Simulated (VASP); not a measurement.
# SrCd in VASP: further runs

SrCd is run at these levels: PBEsol; tasks: single point, molecular dynamics.

Everything below comes from runs of VASP 6.6.1. Logs are shortened: lines on timing, memory, paths and dates and some standing lists are left out, and cuts for length are marked.

**1. The cell of the first run**

The typed cell holds 4 atoms: a = 8.071 Å, b = 4.036 Å, c = 4.036 Å, α = 90.00°, β = 90.00°, γ = 90.00°.

**2. Single point, PBEsol**

Contents of INCAR:

```
SYSTEM = SrCd
ALGO     = Normal         ! electronic algorithm
EDIFF    = 1E-7           ! SCF threshold, eV
ENCUT    = 520            ! plane-wave cutoff, eV
GGA      = PS             ! functional
ISIF     = 2              ! what is computed and relaxed
ISMEAR   = -1             ! smearing method
LASPH    = .True.         ! aspherical terms in the spheres
LCHARG   = .True.         ! write CHGCAR
LELF     = .True.         ! ELF
LREAL    = .False.        ! projectors in reciprocal space
LVHAR    = .True.       
LWAVE    = .False.        ! write WAVECAR
NBANDS   = 30             ! bands
NELM     = 100            ! most SCF steps
PREC     = Accurate       ! precision mode
SIGMA    = 0.08           ! smearing width, eV
```

Contents of KPOINTS:

```
k-points
0
Gamma
  3 5 5
  0 0 0
```

Contents of POSCAR:

```
SrCd
1.0
    8.0712599400      0.0000000000      0.0000000000
    0.0000000000      4.0356299700      0.0000000000
    0.0000000000      0.0000000000      4.0356299700
Sr Cd
2 2
Direct
    0.2479360118      0.5042506412      0.4901150538
    0.7518030698      0.5103825215      0.4859429667
    0.0016987435     -0.0034267265      0.0023309868
    0.4985046981     -0.0079791756      0.0163305359
```

Potentials or basis: VASP PAW PBE potentials, release 64 (Sr_sv, Cd).

Launch:

```
cat potpaw_PBE.64/Sr_sv/POTCAR potpaw_PBE.64/Cd/POTCAR > POTCAR
mpirun -np 1 vasp_std > vasp.out
```

OUTCAR:

```text
SYSTEM = SrCd
   EDIFF = 1E-7
   ENCUT = 520
   GGA = PS
   ISIF = 2
   ISMEAR = -1
   LASPH = .True.
   LREAL = .False.
   NELM = 100
   PREC = Accurate

 ion  position               nearest neighbor table
   1  0.248  0.504  0.490-   4 3.41   3 3.43   4 3.47   3 3.47   3 3.49   3 3.52   4 3.53   4 3.59
                             2 4.00   2 4.07
   2  0.752  0.510  0.486-   4 3.40   3 3.42   4 3.49   3 3.49   3 3.50   4 3.54   3 3.57   4 3.62
                             1 4.00   1 4.07
   3  0.002  0.997  0.002-   2 3.42   1 3.43   1 3.47   1 3.49   2 3.49   2 3.50   1 3.52   2 3.57

   4  0.499  0.992  0.016-   2 3.40   1 3.41   1 3.47   2 3.49   1 3.53   2 3.54   1 3.59   2 3.62

  LATTYP: Found a simple tetragonal cell.
 ALAT       =     4.0356299700
 C/A-ratio  =     2.0000000000

  Lattice vectors:

 A1 = (   0.0000000000,   4.0356299700,   0.0000000000)
 A2 = (   0.0000000000,   0.0000000000,   4.0356299700)
 A3 = (   8.0712599400,   0.0000000000,   0.0000000000)

Analysis of symmetry for initial positions (statically):
=====================================================================
 Subroutine PRICEL returns:
 Original cell was already a primitive cell.

 Routine SETGRP: Setting up the symmetry group for a
 simple tetragonal supercell.

 Subroutine GETGRP returns: Found  1 space group operations
 (whereof  1 operations were pure point group operations)
 out of a pool of 16 trial point group operations.

The static configuration has the point symmetry C_1 .

Analysis of symmetry for dynamics (positions and initial velocities):
=====================================================================
 Subroutine PRICEL returns:
 Original cell was already a primitive cell.

 Routine SETGRP: Setting up the symmetry group for a
 simple tetragonal supercell.

 Subroutine GETGRP returns: Found  1 space group operations
 (whereof  1 operations were pure point group operations)
 out of a pool of 16 trial point group operations.

The dynamic configuration has the point symmetry C_1 .

 Subroutine INISYM returns: Found  1 space group operations
 (whereof  1 operations are pure point group operations),
 and found     1 'primitive' translations

----------------------------------------------------------------------------------------

                                     Primitive cell

  volume of cell :     131.4510

  direct lattice vectors                    reciprocal lattice vectors
     8.071259940  0.000000000  0.000000000     0.123896394  0.000000000  0.000000000
     0.000000000  4.035629970  0.000000000     0.000000000  0.247792788  0.000000000
     0.000000000  0.000000000  4.035629970     0.000000000  0.000000000  0.247792788

  length of vectors
     8.071259940  4.035629970  4.035629970     0.123896394  0.247792788  0.247792788

  position of ions in fractional coordinates (direct lattice)
     0.247936012  0.504250641  0.490115054
     0.751803070  0.510382521  0.485942967
     0.001698744  0.996573273  0.002330987
     0.498504698  0.992020824  0.016330536

  ion indices of the primitive-cell ions
   primitive index   ion index
                 1           1
                 2           2
                 3           3
                 4           4

----------------------------------------------------------------------------------------

 KPOINTS: k-points

Automatic generation of k-mesh.
 Grid dimensions read from file:
 generate k-points for:    3    5    5

 Generating k-lattice:

  Cartesian coordinates                     Fractional coordinates (reciprocal lattice)
     0.041298798  0.000000000  0.000000000     0.333333333  0.000000000  0.000000000
     0.000000000  0.049558558  0.000000000     0.000000000  0.200000000  0.000000000
     0.000000000  0.000000000  0.049558558     0.000000000  0.000000000  0.200000000

  Length of vectors
     0.041298798  0.049558558  0.049558558

  Shift w.r.t. Gamma in fractional coordinates (k-lattice)
     0.000000000  0.000000000  0.000000000

 Subroutine IBZKPT returns following result:
 ===========================================

 Found     38 irreducible k-points:

 Following reciprocal coordinates:
            Coordinates               Weight
  0.000000  0.000000  0.000000      1.000000
  0.333333  0.000000  0.000000      2.000000
  0.000000  0.200000  0.000000      2.000000
  0.000000  0.000000  0.200000      2.000000
  0.333333  0.200000  0.000000      2.000000
  0.333333  0.000000  0.200000      2.000000
[... 16 lines left out ...]
  0.000000 -0.400000  0.200000      2.000000
  0.000000  0.200000  0.400000      2.000000
 [... further k-points ...]
   k-points           NKPTS =     38   k-points in BZ     NKDIM =     38   number of bands    NBANDS=     30
   number of dos      NEDOS =    301   number of ions     NIONS =      4
   total plane-waves  NPLWV =  54000
   dimension x,y,z NGX =    60 NGY =   30 NGZ =   30
   dimension x,y,z NGXF=   120 NGYF=   60 NGZF=   60
   ions per type =               2   2
   NGX,Y,Z   is equivalent  to a cutoff of  12.36, 12.36, 12.36 a.u.
   NGXF,Y,Z  is equivalent  to a cutoff of  24.72, 24.72, 24.72 a.u.
 SYSTEM =  SrCd
   PREC   = accura    normal or accurate (medium, high low for compatibility)
   ISTART =      0    job   : 0-new  1-cont  2-samecut
   ICHARG =      2    charge: 1-file 2-atom 10-const
   ISPIN  =      1    spin polarized calculation?
   LNONCOLLINEAR =      F non collinear calculations
   LSORBIT =      F    spin-orbit coupling
   LASPH  =      T    aspherical Exc in radial PAW
   ENCUT  =  520.0 eV  38.22 Ry    6.18 a.u.  15.01  7.50  7.50*2*pi/ulx,y,z
   NELM   =    100;   NELMIN=  2; NELMDL= -5     # of ELM steps
   EDIFF  = 0.1E-06   stopping-criterion for ELM
   LREAL  =      F    real-space projection
   EDIFFG = 0.1E-05   stopping-criterion for IOM
   NSW    =      0    number of steps for IOM
   IBRION =     -1    ionic relax: 0-MD 1-quasi-New 2-CG
   NFREE  =      0    steps in history (QN), initial steepest desc. (CG)
   ISIF   =      2    stress and relaxation
   ISYM   =      2    0-nonsym 1-usesym 2-fastsym
   POTIM  = 0.5000    time-step for ionic-motion
   TEBEG  =    0.0;   TEEND  =   0.0 temperature during run
   PSTRESS=    0.0 pullay stress
   NELECT =      44.0000    total number of electrons
   NUPDOWN=      -1.0000    fix difference up-down
   EMIN   =  10.00;   EMAX   =-10.00  energy-range for DOS
   EFERMI =   0.00;   METHOD = LEGACY
   ISMEAR =    -1;   SIGMA  =   0.08  broadening in eV -4-tet -1-fermi 0-gaus
   EFERMI_NEDOS =   21; number of points for ismear=-14 and -15
   IALGO  =     38    algorithm
   IMIX   =      4    mixing-type and parameters
     AMIX     =   0.40;   BMIX     =  1.00
     AMIX_MAG =   1.60;   BMIX_MAG =  1.00
  volume/ion in A,a.u.               =      32.86       221.77
  Fermi-wavevector in a.u.,A,eV,Ry     =   1.136679  2.148011 17.579250  1.292038
  Thomas-Fermi vector in A             =   2.273384
   LORBIT       =      0    0 simple, 1 ext, 2 COOP (PROOUT), +10 PAW based schemes
   GGA     = PS    functional components
   LHFCALC =     F    Hartree Fock is set to
   AEXX    =    0.0000 exact exchange contribution
   IVDW    =     0    specifies the selected vdW correction
   LEPSILON=     F    determine dielectric tensor
   LRPA    =     F    only Hartree local field effects (RPA)
 non-spin polarized calculation
  energy-cutoff  :      520.00
  volume of cell :      131.45
 maximum number of plane-waves:      3591
   NGX = 31   NGY = 15   NGZ = 15

 number of electron      43.9999997 magnetization

 Free energy of the ion-electron system (eV)
  ---------------------------------------------------
  ext. energy  EPLUGINS =         0.00000000
  ---------------------------------------------------
  free energy    TOTEN  =        -7.42000887 eV

  energy without entropy =       -7.37147770  energy(sigma->0) =       -7.39574328

 E-fermi :   2.0326     XC(G=0):  -9.1827

 val. band max:        1.9612835321   @ k =   0.3333  -0.4000   0.4000
 cond. band min:       2.1182914804   @ k =   0.0000  -0.4000   0.4000
 fundamental gap:      0.1570079483
 Fermi energy:         2.0325527518

 k-point     1 :       0.0000    0.0000    0.0000
  band No.  band energies     occupation
      1     -33.7036      2.00000
      2     -33.6802      2.00000
      3     -15.8661      2.00000
      4     -15.6630      2.00000
      5     -15.6612      2.00000
      6     -15.6509      2.00000
[... 22 lines left out ...]
     29       6.0133      0.00000
     30       7.1890      0.00000

 k-point     2 :       0.3333    0.0000    0.0000
  band No.  band energies     occupation
      1     -33.7026      2.00000
      2     -33.6812      2.00000
      3     -15.8145      2.00000
      4     -15.7051      2.00000
      5     -15.6609      2.00000
      6     -15.6590      2.00000
[... 22 lines left out ...]
     29       5.6367      0.00000
     30       6.6712      0.00000

 k-point     3 :       0.0000    0.2000    0.0000
  band No.  band energies     occupation
      1     -33.6999      2.00000
      2     -33.6766      2.00000
      3     -15.8535      2.00000
      4     -15.7366      2.00000
      5     -15.7070      2.00000
      6     -15.6563      2.00000
[... 22 lines left out ...]
     29       5.7241      0.00000
     30       6.6109      0.00000

 k-point     4 :       0.0000    0.0000    0.2000
  band No.  band energies     occupation
      1     -33.6999      2.00000
      2     -33.6766      2.00000
      3     -15.8535      2.00000
      4     -15.7366      2.00000
      5     -15.7070      2.00000
      6     -15.6562      2.00000
[... 22 lines left out ...]
     29       5.7351      0.00000
     30       6.6149      0.00000

 k-point     5 :       0.3333    0.2000    0.0000
  band No.  band energies     occupation
      1     -33.6989      2.00000
      2     -33.6776      2.00000
      3     -15.8038      2.00000
      4     -15.7329      2.00000
      5     -15.7112      2.00000
      6     -15.6968      2.00000
[... 22 lines left out ...]
     29       6.5213      0.00000
     30       6.5884      0.00000
[... 526 lines left out ...]
     29       5.8114      0.00000
     30       6.2253      0.00000

 k-point    22 :       0.0000   -0.2000    0.4000
  band No.  band energies     occupation
      1     -33.6903      2.00000
      2     -33.6670      2.00000
      3     -15.8428      2.00000
      4     -15.8249      2.00000
      5     -15.8077      2.00000
      6     -15.7153      2.00000
[... 22 lines left out ...]
     29       5.8164      0.00000
     30       6.2261      0.00000

 k-point    23 :       0.0000   -0.4000    0.2000
  band No.  band energies     occupation
      1     -33.6903      2.00000
      2     -33.6670      2.00000
      3     -15.8428      2.00000
      4     -15.8249      2.00000
      5     -15.8078      2.00000
      6     -15.7153      2.00000
[... 22 lines left out ...]
     29       5.8121      0.00000
     30       6.2209      0.00000

 k-point    24 :       0.0000    0.2000    0.4000
  band No.  band energies     occupation
      1     -33.6903      2.00000
      2     -33.6670      2.00000
      3     -15.8427      2.00000
      4     -15.8249      2.00000
      5     -15.8077      2.00000
      6     -15.7154      2.00000
[... 22 lines left out ...]
     29       5.8156      0.00000
     30       6.2306      0.00000

 [... further k-points ...]
[... 5 lines left out ...]
  --------------------------------------------------------------------------------------
  -------------------------------------------------------------------------------------
  Total       -0.6755102     -0.9806616     -1.0058769      0.0012096     -0.0563501     -0.0032371
  in kB       -8.2333863    -11.9526927    -12.2600262      0.0147429     -0.6868174     -0.0394553
  external PRESSURE =     -10.8153684 kB  Pullay stress =       0.0000000 kB

 VOLUME and BASIS-vectors are now :
 -----------------------------------------------------------------------------
  energy-cutoff  :      520.00
  volume of cell :      131.45
      direct lattice vectors                 reciprocal lattice vectors
     8.071259940  0.000000000  0.000000000     0.123896394  0.000000000  0.000000000
     0.000000000  4.035629970  0.000000000     0.000000000  0.247792788  0.000000000
     0.000000000  0.000000000  4.035629970     0.000000000  0.000000000  0.247792788

 POSITION                                       TOTAL-FORCE (eV/Angst)
 -----------------------------------------------------------------------------------
      2.00116      2.03497      1.97792         0.056033     -0.070111      0.137057
      6.06800      2.05971      1.96109        -0.045965     -0.115880      0.163673
      0.01371      4.02180      0.00941        -0.020630      0.077311     -0.100878
      4.02356      4.00343      0.06590         0.010563      0.108680     -0.199852
 -----------------------------------------------------------------------------------
    total drift:                                0.000011     -0.000478      0.000436

  FREE ENERGIE OF THE ION-ELECTRON SYSTEM (eV)
  ---------------------------------------------------
  free  energy   TOTEN  =        -7.4200088699 eV

  energy  without entropy=       -7.3714776965  energy(sigma->0) =       -7.39574328
```

Wall time 79 s (1 thread of Intel Xeon 6975P-C (Granite Rapids), shared host); peak memory 0.3 GiB.

What came out:

- Free energy: -7.4200 eV
- Pressure: -1.1 GPa
- Largest force: 0.228 eV/Å
- Band gap on the k mesh: zero (bands 22 and 23 overlap by 1.81 eV)

Forces in eV/Å, atoms in the order of the input:
```
Sr   0.056 -0.070  0.137
Sr  -0.046 -0.116  0.164
Cd  -0.021  0.077 -0.101
Cd   0.011  0.109 -0.200
```

Stress tensor (GPa, compression positive):
```
-0.82  0.00  0.00
 0.00 -1.20 -0.07
 0.00 -0.07 -1.23
```

Caveat: the PAW data sets were made with another functional, which shifts forces and pressure a little.

[end of part 1 of 2]
